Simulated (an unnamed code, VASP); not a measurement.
# BN in two plane-wave programs, part 2 of 2

Aim: how closely do two programs agree when they are given the same cell, functional and k mesh? The cell is taken from a series of runs on this material, whose earlier steps may have relaxed, scaled, displaced or heated it; both programs get it as it stands.

VASP 6.6.1 and the unnamed code.

So far: The starting structure; VASP: zone-centre phonons, LDA.

**3. The unnamed code: zone-centre phonons, LDA**

Level of this step: the unnamed code beside VASP: Kohn-Sham DFT, plane waves, LDA (unnamed code).

The unnamed code runs on its PAW soft_1 files.

The same cell, functional (in two slightly different forms) and mesh now go to the unnamed code, which takes its cutoff from its data sets.

Contents of input.yaml:

```yaml
crystal:
  lattice:
    - [0.0, 1.7899253094, 1.7899253094]
    - [1.7899253094, 0.0, 1.7899253094]
    - [1.7899253094, 1.7899253094, 0.0]
  atoms:
    - { symbol: B, position: [0.0, 0.0, 0.0] }
    - { symbol: "N", position: [0.75, 0.75, 0.75] }
kpoints:
  mp_grid: { grid: [12, 12, 12] }
hamiltonian:
  xc: lda
  pseudopotentials: { kind: paw, paw: { folder: soft_1 }, xc_functional: pbe }
scf:
  occupations: { method: fixed }
output:
  eigenvalues: true
phonons:
  method: dfpt
  dielectric: true
  rigid_motions: translations
  raman: true
```

Command:

```
$ dft run input.yaml --threads 4 --pin off --max-ram 16384MiB --backend cpu --events-out ev --progress --plain --runs-dir out
```

Numbers of over 12 decimals in the logs are rounded to 6 here.

The log of the run:

```text
Engine: dft, aarch64-unknown-linux-gnu
Pseudopotentials: kind: paw
Pseudopotential: B, paw, valence charge 3, recommended cutoff 420 eV (normal), soft_1/B.paw
Pseudopotential: N, paw, valence charge 5, recommended cutoff 420 eV (normal), soft_1/N.paw
Functional definition: SPW92
  exchange = slater_x
  correlation = pw_c
Crystal: 2 atoms, lattice volume = 11.469 Å³
Basis set: ecut = 420 eV, 229 PW (Γ), exchange–correlation on 36×36×36 points (8 copies of the dense FFT grid, shifted against one another)
Bands: 8, of which v1, the nominal top of the filled ones, is band 4 counted from 1 (3 counted from 0)
Symmetry: 24 space group operations
k-points: 280 of 1728 (irreducible under 4 space group operations, time reversal used)
Non-local potential: B, projectors of the file, l = 0: 2, l = 1: 2, l = 2: 1
Non-local potential: N, projectors of the file, l = 0: 2, l = 1: 2, l = 2: 1
PAW form: soft (Blöchl's): semilocal exchange-correlation on the pseudo side does not see the compensation charge
PAW frozen core: B, regenerated for the run's functional, and the local potential with it (the file was generated under x = pbe(κ = 0.804, μ = 0.219515), c = pbe(β = 0.066725))
PAW frozen core: N, regenerated for the run's functional, and the local potential with it (the file was generated under x = pbe(κ = 0.804, μ = 0.219515), c = pbe(β = 0.066725))
PAW one-centre angular grid: B, 110 points (default); XC on 64 Gauss nodes
PAW one-centre angular grid: N, 110 points (default); XC on 64 Gauss nodes
Initial density: superposition of atomic densities (chi_scale 0.1, normalization cell, long waves kept (reshape's long-wave potential 0.00 eV rms))
Initial wavefunctions: pseudopotential atomic-orbital guess
Functional: x = slater, c = lda
SCF iter   1: F=—  HF=-527.250169 eV  |F-HF|=—  |Δ(HF+E_count)|=         —  Δρ=1.50e-1  dr2=2.05e0  ethr=3.10e-3  ⟨swp⟩=3.9  Hψ=12719  notcnv=0  defer=439
preconditioner: auto → none  [insulator: Δε(μ)=5.874 eV  Ē_g=20.657 eV  n_scr=0 (ndim 8)  ℏωp=31.0 eV  f_vac=0.000  ε∞_Penn≈3.3]
SCF iter   2: F=—  HF=-526.555285 eV  |F-HF|=—  |Δ(HF+E_count)|=   6.95e-1  Δρ=6.47e-2  dr2=2.67e-1  ethr=3.10e-3  ⟨swp⟩=2.0  Hψ=6563  notcnv=0  defer=79
SCF iter   3: F=—  HF=-526.480924 eV  |F-HF|=—  |Δ(HF+E_count)|=   7.44e-2  Δρ=2.18e-2  dr2=3.34e-2  ethr=3.10e-3  ⟨swp⟩=3.0  Hψ=3947  notcnv=0  defer=455
SCF iter   4: F=—  HF=-526.471183 eV  |F-HF|=—  |Δ(HF+E_count)|=   9.74e-3  Δρ=2.91e-3  dr2=3.27e-4  ethr=4.18e-4  ⟨swp⟩=3.0  Hψ=3944  notcnv=0  defer=539
SCF iter   5: F=—  HF=-526.471164 eV  |F-HF|=—  |Δ(HF+E_count)|=   1.92e-5  Δρ=1.70e-4  dr2=1.48e-6  ethr=4.09e-6  ⟨swp⟩=3.0  Hψ=3589  notcnv=0  defer=543
SCF iter   6: F=—  HF=-526.471164 eV  |F-HF|=—  |Δ(HF+E_count)|=   1.54e-7  Δρ=1.47e-5  dr2=5.36e-9  ethr=1.85e-8  ⟨swp⟩=2.5  Hψ=3358  notcnv=0  defer=34
SCF iter   7: F=-526.471164 eV  HF=-526.471164 eV  |F-HF|=1.08e-11  |Δ(HF+E_count)|=  4.72e-11  Δρ=6.72e-7  dr2=2.83e-11  ethr=1.25e-12  ⟨swp⟩=5.5  Hψ=13498  notcnv=0
SCF 1 converged in 7 iterations: F = -526.471164 eV  dr2 = 2.83e-11
  greatest PAW one-centre occupation: 0.784 electrons in one spin orbital (limit 2), on the N atom at site 1 (counted from 0), in its partial waves of l = 0
NSCF: frozen V_eff on 1 k-points
DFPT response loops at Γ: preconditioner auto → none (the input reference at scf.mixing.eps_inf says where Resta's filter doesn't serve); β = 0.50; Broyden in place of MSR1
── the response to a field inside a basis, on 12×12×12 k-points: an SCF that follows is theirs, and a resumed run solves both again ──
Bands: 5, of which v1, the nominal top of the filled ones, is band 4 counted from 1 (3 counted from 0)
k-points: 182
Initial density: handed on by an earlier stage of this run
Initial wavefunctions: pseudopotential atomic-orbital guess (no wavefunctions were taken with the density)
Eigensolver: Dense (182 Hₖ)
SCF iter   1: F=—  HF=-526.474544 eV  |F-HF|=—  |Δ(HF+E_count)|=         —  Δρ=7.72e-4  dr2=8.44e-6  ethr=1.00e-1
preconditioner: auto → none  [insulator: Δε(μ)=4.588 eV  Ē_g=16.528 eV  n_scr=0 (ndim 8)  ℏωp=31.0 eV  f_vac=0.000  ε∞_Penn≈4.5]
SCF iter   2: F=—  HF=-526.474545 eV  |F-HF|=—  |Δ(HF+E_count)|=   1.08e-6  Δρ=3.77e-4  dr2=2.19e-6  ethr=1.05e-7
SCF iter   3: F=—  HF=-526.474546 eV  |F-HF|=—  |Δ(HF+E_count)|=   9.02e-7  Δρ=1.04e-4  dr2=6.41e-7  ethr=2.74e-8
SCF iter   4: F=—  HF=-526.474546 eV  |F-HF|=—  |Δ(HF+E_count)|=   1.81e-7  Δρ=9.66e-6  dr2=2.80e-9  ethr=8.01e-9
SCF iter   5: F=-526.474546 eV  HF=-526.474546 eV  |F-HF|=6.82e-13  |Δ(HF+E_count)|=  7.05e-11  Δρ=7.29e-7  dr2=1.61e-11  ethr=3.50e-11
SCF 1 converged in 5 iterations: F = -526.474546 eV  dr2 = 1.61e-11
DFPT response loops at Γ: mixed as the last ones told, above
DFPT response loops at Γ: mixed as the last ones told, above
DFPT response loops at Γ: mixed as the last ones told, above
SCF converged after 7 iterations
Free energy (F): -526.471164 eV
Harris-Foulkes:  -526.471164 eV  (|F-HF|=1.08e-11)
Internal energy: -526.471164 eV  (E = F + TS)
E sigma→0 (E₀):  -526.471164 eV
Fermi energy:    11.389176 eV
--- Per-component energies (eV) ---
  E_band       = 27.330728
  E_kinetic    = 184.956015
  E_local      = -157.044861  (includes V_loc(G=0)·N_el)
  E_nonlocal   = 44.153017
  E_hartree    = 47.766244
  E_xc         = -92.794068
  E_vxc        = -115.206601  (∫ρ·V_xc dr)
  E_paw        = -191.730798  (= ΣΔE_a)
  E_vpaw       = -25.060193  (= ΣTr[D̂ρ^β])
  E_aug_tail   = 0.000921  (compensation charges beyond the density's cutoff)
  E_ewald      = -361.903511
  E_core_change = 0.125878  (= ΣΔE_core)
  E_smearing   = -0.000000  (= −TS)
  E_closure    = 0.000000  (closes the sum)
  Σ components = -526.471164   (vs F -526.471164, Δ=0.00e0)
--- Band table (eV; the first three rows and the last of 280) ---
  k-point 0: bands = ["-9.0232", "11.3892", "11.3892", "11.3892", "20.2172", "20.2172", "20.2172", "22.2778"]
  k-point 1: bands = ["-8.8494", "10.4654", "11.1999", "11.1999", "20.4836", "20.5001", "20.5001", "22.7941"]
  k-point 2: bands = ["-8.3338", "8.3338", "10.7438", "10.7438", "20.9133", "21.1542", "21.1542", "24.0231"]
  k-point 279: bands = ["-2.8268", "3.7572", "4.1424", "4.6199", "20.9554", "24.9583", "25.8186", "26.5045"]
--- Phonons (Γ-DFPT): 2 representative perturbations + reference, on 280 of 1728 k-points (Σ response iterations 6) ---
  k mesh reduced under 4 symmetry operations, with k and −k counted as one. Each operation leaves every solved perturbation unchanged. A smaller set is not considered because the run solves the response to a homogeneous field
  ASR residual: 7.350e-5 → 0.000e0 eV/Å²; symmetrization residual: 4.638e-7 eV/Å²
  ASR residual per site (eV/Å²): 7.35e-5 5.49e-5
  Γ frequencies (cm⁻¹): 0.00 0.00 0.00 1066.73 1066.73 1066.73
  ε∞ (high-frequency dielectric tensor):
        4.566096     0.000000     0.000000
       -0.000000     4.566096     0.000000
        0.000000     0.000000     4.566096
  ε⁰ (static dielectric tensor: ions relaxed, cell fixed):
        6.743989     0.000000     0.000000
       -0.000000     6.743989     0.000000
        0.000000     0.000000     6.743989
  ε⁰ − ε∞ (ionic part):
        2.177892     0.000000     0.000000
        0.000000     2.177892     0.000000
        0.000000     0.000000     2.177892
  softest optical mode at Γ: 1066.73 cm⁻¹; the repairs (sum rule, projections) moved no ω² at Γ by more than (1.39 cm⁻¹)²
  Born effective charges Z* (e; rows j = field, columns β = displacement):
    site 0:
         1.87732   -0.00000    0.00000
         0.00000    1.87732   -0.00000
         0.00000   -0.00000    1.87732
    site 1:
        -1.87732    0.00000   -0.00000
        -0.00000   -1.87732    0.00000
        -0.00000    0.00000   -1.87732
  Z* charge neutrality: 5.696e-7 e pre-enforcement
  k-mesh period / interband length: 30.4 Å / 1.29 Å = 23.53 at k = (0.0000, -0.5000, -0.5000), direct gap 9.462 eV — 14 or more, which is no proof of convergence
  Raman tensors (in the event stream and the table raman_tensors.tsv): an entry may err by 8.1e-4 Å², one of the second-order susceptibility by 3.2e-3 pm/V (basis, points and sum rule); their sum over the sites missed zero by 1.676e-6 Å² ahead of its enforcement
  optical modes at Γ without the LO–TO term, one row a degenerate level:
      ω (cm⁻¹)  modes    IR ((D/Å)²/amu)  static Raman (Å⁴/amu)  depolarisation
       1066.73      3            39.9797                19.4152           0.750
  optical modes at Γ + LO–TO along q̂ = [1.0000, 0.0000, 0.0000]:
      ω (cm⁻¹)  modes    IR ((D/Å)²/amu)  static Raman (Å⁴/amu)  depolarisation
       1066.73      2            26.6531                12.9434           0.750
       1296.40      1            13.3266                13.9692           0.750
  optical modes at Γ + LO–TO along q̂ = [0.0000, 1.0000, 0.0000]:
      ω (cm⁻¹)  modes    IR ((D/Å)²/amu)  static Raman (Å⁴/amu)  depolarisation
       1066.73      2            26.6531                12.9434           0.750
       1296.40      1            13.3266                13.9692           0.750
  optical modes at Γ + LO–TO along q̂ = [0.0000, 0.0000, 1.0000]:
      ω (cm⁻¹)  modes    IR ((D/Å)²/amu)  static Raman (Å⁴/amu)  depolarisation
       1066.73      2            26.6531                12.9434           0.750
       1296.40      1            13.3266                13.9692           0.750
```

Run time: 21 s. Hardware: 4 threads of Arm Neoverse V1, shared host; peak memory 0.58 GiB.

**4. Differences**

Known differences besides the potentials themselves: fixed occupations in the unnamed code, narrow Gaussian smearing in VASP; VASP's response is taken on the typed mesh, the unnamed code refines its own for the field response alone; the cutoff is 420 eV in the unnamed code and 600 eV in VASP; VASP's log shows a relativistic correction to its local exchange, the unnamed code's none. Total energies have different zeros and are not compared.

The two programs side by side:

| quantity | unnamed code | VASP | difference |
| --- | --- | --- | --- |
| ε∞ xx | 4.57 | 4.56 | +0.12 % |
| ε∞ yy | 4.57 | 4.56 | +0.12 % |
| ε∞ zz | 4.57 | 4.56 | +0.12 % |
| Born charge of B1 (mean of the diagonal) (e) | 1.88 | 1.87 | 0.00 |
| Born charge of N2 (mean of the diagonal) (e) | -1.88 | -1.87 | 0.00 |
| optical mode 1 to 3 (cm⁻¹) | 1066.7 | 1070.7 | -0.37 % |

Modes are paired by rising frequency, not by their patterns, so a pair may set unlike modes beside each other; they are those without the splitting of longitudinal modes.

**5. VASP: zone-centre phonons, PBE**

Second derivatives magnify differences that forces hide, and they need a tight electronic threshold. The cell compared in this pair holds 11.90 Å³, against 11.47 Å³ for the pair before.

Contents of INCAR:

```
SYSTEM = BN
PREC = Accurate
ENCUT = 600
EDIFF = 1E-08
NELM = 120
ISMEAR = 0
SIGMA = 0.01
LREAL = .FALSE.
ALGO = Normal
GGA = PE
NBANDS = 10
LORBIT = 11
LWAVE = .FALSE.
LCHARG = .FALSE.
ISIF = 2
IBRION = 8
LEPSILON = .TRUE.
LASPH = .TRUE.
GGA_COMPAT = .FALSE.
EFERMI = MIDGAP
KPAR = 2
```

Contents of POSCAR:

```
BN
1.0
    0.0000000000      1.8120184365      1.8120184365
    1.8120184365      0.0000000000      1.8120184365
    1.8120184365      1.8120184365      0.0000000000
B N
1 1
Direct
    0.0000000000      0.0000000000      0.0000000000
    0.7500000000      0.7500000000      0.7500000000
```

Contents of KPOINTS:

```
Automatic mesh
0
Gamma
12 12 12
0 0 0
```

PAW data sets: B and N (PBE family, release 64).

Command:

```
$ mpirun -np 2 vasp_std
```

The log of the run:

```text
[banner, memory and clock lines left out]
running    2 mpi-ranks, on    1 nodes
[...]
LDA part: xc-table for (Slater+PW92), standard interpolation
 POSCAR, INCAR and KPOINTS ok, starting setup
[...]
entering main loop
       N       E                     dE             d eps       ncg     rms          rms(c)
DAV:   1     0.139090264456E+02    0.13909E+02   -0.55363E+03  1472   0.892E+02
DAV:   2    -0.177977737250E+02   -0.31707E+02   -0.30157E+02  1762   0.194E+02
DAV:   3    -0.184078829230E+02   -0.61011E+00   -0.60880E+00  1694   0.235E+01
DAV:   4    -0.184088210238E+02   -0.93810E-03   -0.93807E-03  1598   0.958E-01
[...]
DAV:  11    -0.174546273277E+02   -0.50715E-05   -0.87767E-06  1692   0.261E-02    0.931E-03
DAV:  12    -0.174546273603E+02   -0.32552E-07   -0.16371E-06  1652   0.982E-03    0.640E-04
DAV:  13    -0.174546273586E+02    0.16950E-08   -0.26671E-08  1600   0.171E-03
   1 F= -.17454627E+02 E0= -.17454627E+02  d E =0.000000E+00
 Linear response reoptimize wavefunctions to high precision
[...]
RMM:  11    -0.358882623109E-01    0.34700E-09   -0.35941E-07  5851   0.401E-06    0.797E-08
 first order change of Fermi-energy   0.29850E+01
 force on displaced ion       1 direction 1 : -23.814   0.000   0.000
 Born effective charge ion    1 direction 1 :   1.911   0.000   0.000
 Linear response progress:
  Degree of freedom:   2/  2
       N       E                     dE             d eps       ncg     rms          rms(c)
RMM:   1    -0.231582191915E+00   -0.23158E+00    0.12943E-01 11673   0.336E+00
RMM:   2    -0.227145164429E+00    0.44370E-02   -0.27423E-03  8547   0.544E-01    0.220E-01
RMM:   3    -0.228260031758E+00   -0.11149E-02   -0.39973E-04  8300   0.157E-01    0.120E-01
RMM:   4    -0.230403285985E+00   -0.21433E-02   -0.36744E-04  8036   0.155E-01    0.245E-02
[...]
RMM:  10    -0.230476366892E+00   -0.15869E-07   -0.17139E-07  8875   0.100E-05    0.829E-07
RMM:  11    -0.230476370444E+00   -0.35515E-08   -0.14950E-07  8247   0.900E-06    0.104E-07
RMM:  12    -0.230476376524E+00   -0.60806E-08   -0.19473E-07  5326   0.745E-06    0.520E-08
 first order change of Fermi-energy  -0.29847E+01
 force on displaced ion       2 direction 1 : -23.812  -0.000  -0.000
 Born effective charge ion    2 direction 1 :  -1.910   0.000   0.000
 Born effective charges drift removed
 Linear response finished
```

Hardware: 2 MPI ranks of Intel Xeon Platinum 8375C at 2.90GHz (Ice Lake), shared host.

From OUTCAR (step 5):

```text
  Total        0.0120027      0.0120027      0.0120027      0.0000000      0.0000000      0.0000000
  in kB        1.6161093      1.6161093      1.6161093      0.0000000      0.0000000      0.0000000
  external PRESSURE =       1.6161093 kB  Pullay stress =       0.0000000 kB

 POSITION                                       TOTAL-FORCE (eV/Angst)
 -----------------------------------------------------------------------------------
      0.00000      0.00000      0.00000        -0.000000     -0.000000     -0.000000
      2.71803      2.71803      2.71803         0.000000      0.000000      0.000000
 -----------------------------------------------------------------------------------
    total drift:                               -0.000000     -0.000000     -0.000000

 MACROSCOPIC STATIC DIELECTRIC TENSOR (including local field effects in DFT)
 ------------------------------------------------------
           4.613670     0.000000    -0.000000
          -0.000000     4.613670     0.000000
          -0.000000    -0.000000     4.613670
 ------------------------------------------------------

 MACROSCOPIC STATIC DIELECTRIC TENSOR IONIC CONTRIBUTION
 ------------------------------------------------------
           2.332181     0.000000     0.000000
           0.000000     2.332181     0.000000
           0.000000     0.000000     2.332181
 ------------------------------------------------------

[... 1 part as in an earlier step ...]

[... 1 further part left out ...]
```

**6. The unnamed code: zone-centre phonons, PBE**

The same cell, functional and mesh now go to the unnamed code, which takes its cutoff from its data sets.

The cell is taken from a series of runs on this material, whose earlier steps may have relaxed, scaled, displaced or heated it; both programs get it as it stands.

input.yaml, the sections that differ from step 3:

```yaml
crystal:
  lattice:
    - [0.0, 1.8120184365, 1.8120184365]
    - [1.8120184365, 0.0, 1.8120184365]
    - [1.8120184365, 1.8120184365, 0.0]
  atoms:
    - { symbol: B, position: [0.0, 0.0, 0.0] }
    - { symbol: "N", position: [0.75, 0.75, 0.75] }
hamiltonian:
  xc: pbe
  pseudopotentials: { kind: paw, paw: { folder: soft_1 } }
# kpoints, scf, output, phonons: as in step 3
```

Command:

```
$ dft run input.yaml --threads 4 --pin off --max-ram 16384MiB --backend cpu --events-out ev --progress --plain --runs-dir out
```

The log of the run:

```text
[...]
Crystal: 2 atoms, lattice volume = 11.899 Å³
Basis set: ecut = 420 eV, 259 PW (Γ), exchange–correlation on 36×36×36 points (8 copies of the dense FFT grid, shifted against one another)
Bands: 8, of which v1, the nominal top of the filled ones, is band 4 counted from 1 (3 counted from 0)
Symmetry: 24 space group operations
k-points: 280 of 1728 (irreducible under 4 space group operations, time reversal used)
[...]
ω (cm⁻¹)  modes    IR ((D/Å)²/amu)  static Raman (Å⁴/amu)  depolarisation
       1025.34      2            27.6977                15.1950           0.750
       1260.64      1            13.8489                15.7956           0.750
  optical modes at Γ + LO–TO along q̂ = [0.0000, 0.0000, 1.0000]:
      ω (cm⁻¹)  modes    IR ((D/Å)²/amu)  static Raman (Å⁴/amu)  depolarisation
       1025.34      2            27.6977                15.1950           0.750
       1260.64      1            13.8489                15.7956           0.750
[key lines of the parts left out:]
SCF converged after 8 iterations
Free energy (F): -542.280075 eV
Fermi energy:    11.049515 eV
```

The job ended after 23 s (4 threads of Arm Neoverse V1, shared host; peak memory 0.59 GiB).

**7. Side by side**

The two programs side by side:

| quantity | unnamed code | VASP | difference |
| --- | --- | --- | --- |
| ε∞ xx | 4.62 | 4.61 | +0.03 % |
| ε∞ yy | 4.62 | 4.61 | +0.03 % |
| ε∞ zz | 4.62 | 4.61 | +0.03 % |
| Born charge of B1 (mean of the diagonal) (e) | 1.91 | 1.91 | 0.00 |
| Born charge of N2 (mean of the diagonal) (e) | -1.91 | -1.91 | 0.00 |
| optical mode 1 to 3 (cm⁻¹) | 1025.3 | 1030.3 | -0.48 % |

Modes are paired by rising frequency, not by their patterns, so a pair may set unlike modes beside each other; they are those without the splitting of longitudinal modes.

**8. Outcome**

```yaml
r_m_s_difference_of_the_optical_zone_centre_modes_each_program_s_sorted_by_frequency_zone_centre_phonons_lda: 4.0 cm⁻¹
r_m_s_difference_of_the_optical_zone_centre_modes_each_program_s_sorted_by_frequency_zone_centre_phonons_pbe: 5.0 cm⁻¹
```

**Reading.** The r.m.s. difference of the optical zone-centre modes, each program's sorted by frequency is 4.0 cm⁻¹ (zone-centre phonons, LDA). How closely two codes agree says nothing of how well the functional describes the real material.

[Lines on the potential files, build, host, timing and source positions are cut from VASP's logs without a mark.]

[Logs are printed without paths, hosts, clocks, repeated set-up lines and the standing remarks that a program may print on its own settings, such as how far it seeks lower states.]

[Hosts, paths, dates, database ids (printed as entryN), source tags and the programs' standing remarks are cut or masked in the printed files.]

[VASP runs that did not converge can be left out without a line of their own.]
